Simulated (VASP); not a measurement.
# Ta3Ru (Cmmm) in VASP: further runs, part 2 of 2

VASP 6.6.1. Earlier steps stand in the parts before.

**3. Single point, PBEsol (strain -0.030 along x and y, -0.015 along z)**

Input file INCAR:

```
PREC     = Accurate       # precision mode
ENCUT    = 520            # plane-wave cutoff, eV
EDIFF    = 1E-7           # SCF threshold, eV
ISMEAR   = 0              # smearing method
SIGMA    = 0.15           # smearing width, eV
LREAL    = False          # projectors in reciprocal space
LASPH    = True           # aspherical terms in the spheres
NELM     = 80             # most SCF steps
ALGO     = Fast           # electronic algorithm
ISIF     = 2              # what is computed and relaxed
LWAVE    = False          # write WAVECAR
LCHARG   = False          # write CHGCAR
GGA      = PS             # functional
NBANDS   = 32             # bands
```

Input file KPOINTS:

```
regular mesh
0
Gamma
  18 18 6
```

Input file POSCAR:

```
Ta3Ru
1.0
    1.5855836254     -2.2485055406      0.0000000000
    1.5855836254      2.2485055406      0.0000000000
    0.0000000000      0.0000000000      8.6145857232
Ta Ru
3 1
Direct
    0.5000000000      0.5000000000      0.7635524487
    0.0000000000      0.0000000000      0.5000000000
    0.5000000000      0.5000000000      0.2364475513
    0.0000000000      0.0000000000      0.0000000000
```

Potentials or basis: VASP PAW PBE potentials, release 64 (Ta_pv, Ru_pv).

Launch:

```sh
cat potpaw_PBE.64/Ta_pv/POTCAR potpaw_PBE.64/Ru_pv/POTCAR > POTCAR
mpirun -np 1 vasp_std > vasp.out
```

OUTCAR:

```text
PREC = Accurate
   ENCUT = 520
   EDIFF = 1E-7
   ISMEAR = 0
   LREAL = False
   LASPH = True
   NELM = 80
   ISIF = 2
   GGA = PS

 ion  position               nearest neighbor table
   1  0.500  0.500  0.764-   4 2.58   4 2.58   2 2.77   2 2.77   4 3.03   4 3.03   2 3.20   2 3.20

   2  0.000  0.000  0.500-   1 2.77   3 2.77   1 2.77   3 2.77   1 3.20   3 3.20   1 3.20   3 3.20

   3  0.500  0.500  0.236-   4 2.58   4 2.58   2 2.77   2 2.77   4 3.03   4 3.03   2 3.20   2 3.20

   4  0.000  0.000  0.000-   1 2.58   3 2.58   1 2.58   3 2.58   1 3.03   3 3.03   1 3.03   3 3.03

  LATTYP: Found a base centered orthorhombic cell.
 ALAT       =     3.1711672508
 B/A-ratio  =     1.4180933157
 C/A-ratio  =     2.7165346517

  Lattice vectors:

 A1 = (   1.5855836254,  -2.2485055406,   0.0000000000)
 A2 = (   1.5855836254,   2.2485055406,   0.0000000000)
 A3 = (   0.0000000000,   0.0000000000,   8.6145857232)

Analysis of symmetry for initial positions (statically):
=====================================================================
 Subroutine PRICEL returns:
 Original cell was already a primitive cell.

[... 175 lines left out ...]

 val. band max:        7.9957381798   @ k =   0.2222   0.0556   0.5000
 cond. band min:       7.9965012894   @ k =   0.0000   0.0000   0.3333
 fundamental gap:      0.0007631097
 Fermi energy:         7.9957580455

 k-point     1 :       0.0000    0.0000    0.0000
  band No.  band energies     occupation
      1     -35.0032      2.00000
      2     -34.7277      2.00000
      3     -34.4757      2.00000
      4     -26.3098      2.00000
      5     -25.9541      2.00000
      6     -25.3634      2.00000
[... 829 lines left out ...]
     31      11.6789      0.00000
     32      12.1403      0.00000

 [... further k-points ...]

------------------------ aborting loop because EDIFF is reached ----------------------------------------

  FORCE on cell =-STRESS in cart. coord.  units (eV):
  Direction    XX          YY          ZZ          XY          YZ          ZX
  --------------------------------------------------------------------------------------
  -------------------------------------------------------------------------------------
  Total        8.2028490      8.1815378      7.9281064      0.0000000      0.0000000      0.0000000
  in kB      213.9576374    213.4017686    206.7914333      0.0000000      0.0000000      0.0000000
  external PRESSURE =     211.3836131 kB  Pullay stress =       0.0000000 kB

 VOLUME and BASIS-vectors are now :
 -----------------------------------------------------------------------------
  energy-cutoff  :      520.00
  volume of cell :       61.43
      direct lattice vectors                 reciprocal lattice vectors
     1.585583625 -2.248505541  0.000000000     0.315341299 -0.222369921  0.000000000
     1.585583625  2.248505541  0.000000000     0.315341299  0.222369921  0.000000000
     0.000000000  0.000000000  8.614585723     0.000000000  0.000000000  0.116082193

 POSITION                                       TOTAL-FORCE (eV/Angst)
 -----------------------------------------------------------------------------------
      1.58558      0.00000      6.57769        -0.000000      0.000000     -0.235270
      0.00000      0.00000      4.30729         0.000000      0.000000     -0.000000
      1.58558      0.00000      2.03690        -0.000000      0.000000      0.235270
      0.00000      0.00000      0.00000         0.000000     -0.000000     -0.000000
 -----------------------------------------------------------------------------------
    total drift:                                0.000000      0.000000     -0.000000

  FREE ENERGIE OF THE ION-ELECTRON SYSTEM (eV)
  ---------------------------------------------------
  free  energy   TOTEN  =       -47.9145302686 eV

  energy  without entropy=      -47.8719139767  energy(sigma->0) =      -47.89322212
```

OSZICAR:

```text
N       E                     dE             d eps       ncg     rms          rms(c)
DAV:   1     0.486489784403E+03    0.48649E+03   -0.25854E+04 23296   0.155E+03
[... 11 lines left out ...]
RMM:  13    -0.479149690968E+02    0.11269E-02   -0.40792E-03 28953   0.305E-01    0.216E-01
RMM:  14    -0.479145611942E+02    0.40790E-03   -0.14128E-03 29676   0.191E-01    0.784E-02
RMM:  15    -0.479145250965E+02    0.36098E-04   -0.67413E-04 29673   0.130E-01    0.312E-02
RMM:  16    -0.479145284701E+02   -0.33736E-05   -0.11382E-04 29765   0.528E-02    0.202E-02
RMM:  17    -0.479145302348E+02   -0.17647E-05   -0.32605E-05 31268   0.267E-02    0.816E-03
RMM:  18    -0.479145303171E+02   -0.82308E-07   -0.62070E-06 32647   0.118E-02    0.537E-03
RMM:  19    -0.479145302686E+02    0.48587E-07   -0.86532E-07 25755   0.462E-03
   1 F= -.47914530E+02 E0= -.47893222E+02  d E =-.426163E-01
```

stdout:

```text
POSCAR found type information on POSCAR TaRu
 POSCAR found :  2 types and       4 ions
 scaLAPACK will be used
 -----------------------------------------------------------------------------
|                                                                             |
|                                                                             |
|     You enforced a specific xc type in the INCAR file but a different       |
|     I HOPE YOU KNOW WHAT YOU ARE DOING!                                     |
|                                                                             |
 -----------------------------------------------------------------------------

 LDA part: xc-table for (Slater+PW92), standard interpolation
 POSCAR, INCAR and KPOINTS ok, starting setup
 FFT: planning ... GRIDC
 FFT: planning ... GRID_SOFT
 FFT: planning ... GRID
 WAVECAR not read
 entering main loop
WARNING in EDDRMM: call to ZHEGV failed, returncode =   6  3     31
WARNING in EDDRMM: call to ZHEGV failed, returncode =   8  4     31
```

It took 5.3 min on 1 thread of Intel Xeon 6975P-C (Granite Rapids), shared host; peak memory 0.64 GiB.

Results:

```
Free energy   : -47.9145 eV
Pressure      : 21.1 GPa
Largest force : 0.235 eV/Å
```

Forces on the atoms (eV/Å):
```
Ta   0.000  0.000 -0.235
Ta   0.000  0.000  0.000
Ta   0.000  0.000  0.235
Ru   0.000  0.000  0.000
```

Caveat: the cell differs from its parent crystal (strain -0.030 along x and y, -0.015 along z); the PAW data sets were made with another functional, which shifts forces and pressure a little; spin-orbit coupling is left out, which moves the levels of the heavy elements.

**4. Single point, PBEsol (strain +0.000 along x and y, +0.030 along z)**

Input file INCAR:

```
SYSTEM = Ta3Ru
PREC = Accurate
ENCUT = 520
EDIFF = 1E-7
ISMEAR = 0
SIGMA = 0.15
LREAL = .False.
LASPH = .True.
NELM = 100
ALGO = Fast
ISIF = 2
LWAVE = .False.
LCHARG = .False.
GGA = PS
NBANDS = 32
```

Input file KPOINTS:

```
regular mesh
0
Gamma
  18 18 6
  0 0 0
```

Input file POSCAR:

```
Ta3Ru
1.0
    1.6346222921     -2.3180469502      0.0000000000
    1.6346222921      2.3180469502      0.0000000000
    0.0000000000      0.0000000000      9.0081454834
Ta Ru
3 1
Direct
    0.5000000000      0.5000000000      0.7635524492
    0.0000000000      0.0000000000      0.5000000000
    0.5000000000      0.5000000000      0.2364475508
    0.0000000000      0.0000000000      0.0000000000
```

Launch:

```sh
cat potpaw_PBE.64/Ta_pv/POTCAR potpaw_PBE.64/Ru_pv/POTCAR > POTCAR
mpirun -np 1 vasp_std > vasp.out
```

Wall time 17 min (1 thread of Intel Xeon Platinum 8259CL at 2.50GHz (Skylake/Cascade Lake), shared host); peak memory 0.72 GiB.

Results (log left out):

```
Free energy   : -48.1619 eV
Pressure      : -6.7 GPa
Largest force : 0.112 eV/Å
```

Forces on the atoms (eV/Å):
```
Ta   0.000  0.000  0.112
Ta   0.000  0.000  0.000
Ta   0.000  0.000 -0.112
Ru   0.000  0.000  0.000
```

Stress tensor (GPa, compression positive):
```
-6.13  0.00  0.00
 0.00 -4.01  0.00
 0.00  0.00 -9.92
```

Levels at points of the mesh, in eV from the Fermi level:
```
           k point  band 20  band 21  band 22  band 23  band 24  band 25  band 26  band 27  band 28  band 29
(0.00, 0.00, 0.00)    -1.24    -0.97    -0.94    -0.34    -0.30     0.18     0.73     1.77     2.13     3.00
(0.50, 0.00, 0.00)    -1.80    -1.26    -1.05     0.04     0.04     1.30     1.44     2.92     3.33     3.68
(0.50, 0.50, 0.00)    -2.46    -0.15     0.05     0.71     1.21     1.22     1.67     3.05     3.68     4.95
(0.00, 0.00, 0.50)    -1.32    -0.68    -0.54    -0.34    -0.02     0.13     0.71     0.77     1.37     3.19
(0.50, 0.00, 0.50)    -1.66    -0.56    -0.53    -0.16     0.31     0.32     0.63     3.26     3.50     3.67
(0.50, 0.50, 0.50)    -0.97    -0.54    -0.48     0.49     1.22     2.27     2.84     2.93     3.59     4.11
```

Caveat: the cell differs from its parent crystal (strain +0.000 along x and y, +0.030 along z); the PAW data sets were made with another functional, which shifts forces and pressure a little; spin-orbit coupling is left out, which moves the levels of the heavy elements.

**5. Single point, PBEsol (strain +0.030 along x and y, -0.030 along z)**

Input file INCAR:

```
SYSTEM = Ta3Ru
PREC = Accurate ; ENCUT = 520
EDIFF = 1E-7 ; ISMEAR = 0
SIGMA = 0.15 ; LREAL = .FALSE.
LASPH = .TRUE. ; NELM = 80
ALGO = Fast ; ISIF = 2
LWAVE = .FALSE. ; LCHARG = .TRUE.
GGA = PS ; LELF = .TRUE.
LVHAR = .TRUE. ; NBANDS = 32
```

Input file KPOINTS:

```
Automatic mesh
0
G
  18 18 6
  0 0 0
```

Input file POSCAR:

```
Ta3Ru
1.0
    1.6836609609     -2.3875883587      0.0000000000
    1.6836609609      2.3875883587      0.0000000000
    0.0000000000      0.0000000000      8.4833991446
Ta Ru
3 1
Direct
    0.5000000000      0.5000000000      0.7635524492
    0.0000000000      0.0000000000      0.5000000000
    0.5000000000      0.5000000000      0.2364475508
    0.0000000000      0.0000000000      0.0000000000
```

Launch:

```sh
cat potpaw_PBE.64/Ta_pv/POTCAR potpaw_PBE.64/Ru_pv/POTCAR > POTCAR
mpirun -np 1 vasp_std > vasp.out
```

Run time: 19 min. Hardware: 1 thread of Intel Xeon Platinum 8259CL at 2.50GHz (Skylake/Cascade Lake), shared host; peak memory 0.72 GiB.

Results (log left out):

```yaml
Free_energy: -48.1238 eV
Pressure: -5.0 GPa
Largest_force: 0.064 eV/Å
```

Forces in eV/Å, atoms in the order of the input:
```
Ta   0.000  0.000  0.064
Ta   0.000  0.000  0.000
Ta   0.000  0.000 -0.064
Ru   0.000  0.000  0.000
```

Stress tensor (GPa, compression positive):
```
 -4.48   0.00   0.00
  0.00 -10.78   0.00
  0.00   0.00   0.33
```

Levels at points of the mesh, in eV from the Fermi level:
```tsv
k point	band 19	band 20	band 21	band 22	band 23	band 24	band 25	band 26	band 27	band 28
(0.00, 0.00, 0.00)	-1.40	-1.26	-0.93	-0.69	-0.59	0.28	0.66	1.16	1.58	2.51
(0.50, 0.00, 0.00)	-1.99	-1.39	-1.37	-1.13	-0.17	0.21	1.24	1.32	2.60	2.97
(0.50, 0.50, 0.00)	-2.67	-2.50	-0.21	-0.04	0.45	0.75	0.86	1.83	3.90	4.32
(0.00, 0.00, 0.50)	-1.65	-1.42	-0.59	-0.26	-0.17	0.33	0.55	0.62	1.38	1.45
(0.50, 0.00, 0.50)	-1.61	-1.41	-0.82	-0.53	-0.12	0.28	0.31	0.58	2.84	3.17
(0.50, 0.50, 0.50)	-3.49	-1.48	-0.73	-0.64	0.86	0.88	2.92	2.99	3.06	3.67
```

Caveat: the cell differs from its parent crystal (strain +0.030 along x and y, -0.030 along z); the PAW data sets were made with another functional, which shifts forces and pressure a little; spin-orbit coupling is left out, which moves the levels of the heavy elements.

**6. Single point, PBEsol (strain -0.030 along x and y, +0.000 along z)**

Input file INCAR:

```
PREC     = Accurate       # precision mode
ENCUT    = 520            # plane-wave cutoff, eV
EDIFF    = 1E-6           # SCF threshold, eV
ISMEAR   = 0              # smearing method
SIGMA    = 0.15           # smearing width, eV
LREAL    = False          # projectors in reciprocal space
LASPH    = True           # aspherical terms in the spheres
NELM     = 60             # most SCF steps
ALGO     = Fast           # electronic algorithm
ISIF     = 2              # what is computed and relaxed
LWAVE    = False          # write WAVECAR
LCHARG   = False          # write CHGCAR
GGA      = PS             # functional
NBANDS   = 32             # bands
```

Input file KPOINTS:

```
Automatic mesh
0
Gamma
  18 18 6
```

Input file POSCAR:

```
Ta3Ru
1.0
    1.5855836254     -2.2485055406      0.0000000000
    1.5855836254      2.2485055406      0.0000000000
    0.0000000000      0.0000000000      8.7457723078
Ta Ru
3 1
Direct
    0.5000000000      0.5000000000      0.7635524487
    0.0000000000      0.0000000000      0.5000000000
    0.5000000000      0.5000000000      0.2364475513
    0.0000000000      0.0000000000      0.0000000000
```

Potentials or basis: VASP PAW PBE potentials, release 64 (Ta_pv, Ru_pv).

Launch:

```sh
cat potpaw_PBE.64/Ta_pv/POTCAR potpaw_PBE.64/Ru_pv/POTCAR > POTCAR
mpirun -np 1 vasp_std > vasp.out
```

Run time: 25 min. Hardware: 1 thread of AMD EPYC 7R13, shared host; peak memory 0.63 GiB.

The run converged. Its results:

| Property | Result |
| --- | --- |
| Free energy | -48.0146 eV |
| Pressure | 16.2 GPa |
| Largest force | 0.148 eV/Å |

Forces on the atoms (eV/Å):
```
Ta   0.000  0.000 -0.148
Ta   0.000  0.000  0.000
Ta   0.000  0.000  0.148
Ru   0.000  0.000  0.000
```

Stress tensor (GPa, compression positive):
```
16.75  0.00  0.00
 0.00 18.21  0.00
 0.00  0.00 13.61
```

Levels at points of the mesh, in eV from the Fermi level:
```csv
k point,band 20,band 21,band 22,band 23,band 24,band 25,band 26,band 27,band 28,band 29
"(0.00, 0.00, 0.00)",-1.47,-1.19,-1.09,-0.38,-0.38,0.11,0.78,2.15,2.33,3.27
"(0.50, 0.00, 0.00)",-2.06,-1.39,-1.17,0.05,0.09,1.64,1.88,3.35,3.61,4.04
"(0.50, 0.50, 0.00)",-2.80,-0.17,0.00,0.71,1.44,1.56,1.80,3.36,4.08,5.56
"(0.00, 0.00, 0.50)",-1.50,-0.69,-0.59,-0.38,-0.12,0.07,0.85,0.91,1.44,3.42
"(0.50, 0.00, 0.50)",-1.94,-0.53,-0.52,-0.15,0.46,0.53,0.85,3.79,3.83,4.01
"(0.50, 0.50, 0.50)",-1.18,-0.56,-0.44,0.52,1.44,2.42,3.17,3.24,3.93,4.54
```

Caveat: the cell differs from its parent crystal (strain -0.030 along x and y, +0.000 along z); the PAW data sets were made with another functional, which shifts forces and pressure a little; spin-orbit coupling is left out, which moves the levels of the heavy elements.

**7. Overview**

```tsv
cell	further INCAR settings	gap on the mesh (eV)	pressure (GPa)	largest force (eV/Å)
a = 2.751, b = 2.751, c = 8.483 Å, angles 90.0, 90.0, 109.6°, 4 atoms	ALGO = Fast; EDIFF = 1e-06; NBANDS = 32	none	26.5	0.32
a = 2.751, b = 2.751, c = 8.615 Å, angles 90.0, 90.0, 109.6°, 4 atoms	ALGO = Fast; EDIFF = 1e-07; NBANDS = 32	none	21.1	0.24
a = 2.836, b = 2.836, c = 9.008 Å, angles 90.0, 90.0, 109.6°, 4 atoms	ALGO = Fast; EDIFF = 1e-07; NBANDS = 32	none	-6.7	0.11
a = 2.922, b = 2.922, c = 8.483 Å, angles 90.0, 90.0, 109.6°, 4 atoms	ALGO = Fast; EDIFF = 1e-07; NBANDS = 32	none	-5.0	0.06
a = 2.751, b = 2.751, c = 8.746 Å, angles 90.0, 90.0, 109.6°, 4 atoms	ALGO = Fast; EDIFF = 1e-06; NBANDS = 32	none	16.2	0.15
```

Alike in all rows: task single point; level PBEsol; potentials or basis VASP PAW PBE potentials, release 64 (Ta_pv, Ru_pv); no spin polarisation; k mesh 18 × 18 × 6; cutoff (eV) 520; smearing gaussian 0.15 eV.

Caveats: the PAW data sets were made with another functional, which shifts forces and pressure a little; spin-orbit coupling is left out, which moves the levels of the heavy elements.

Absolute energies hang on the potentials; compare differences alone.
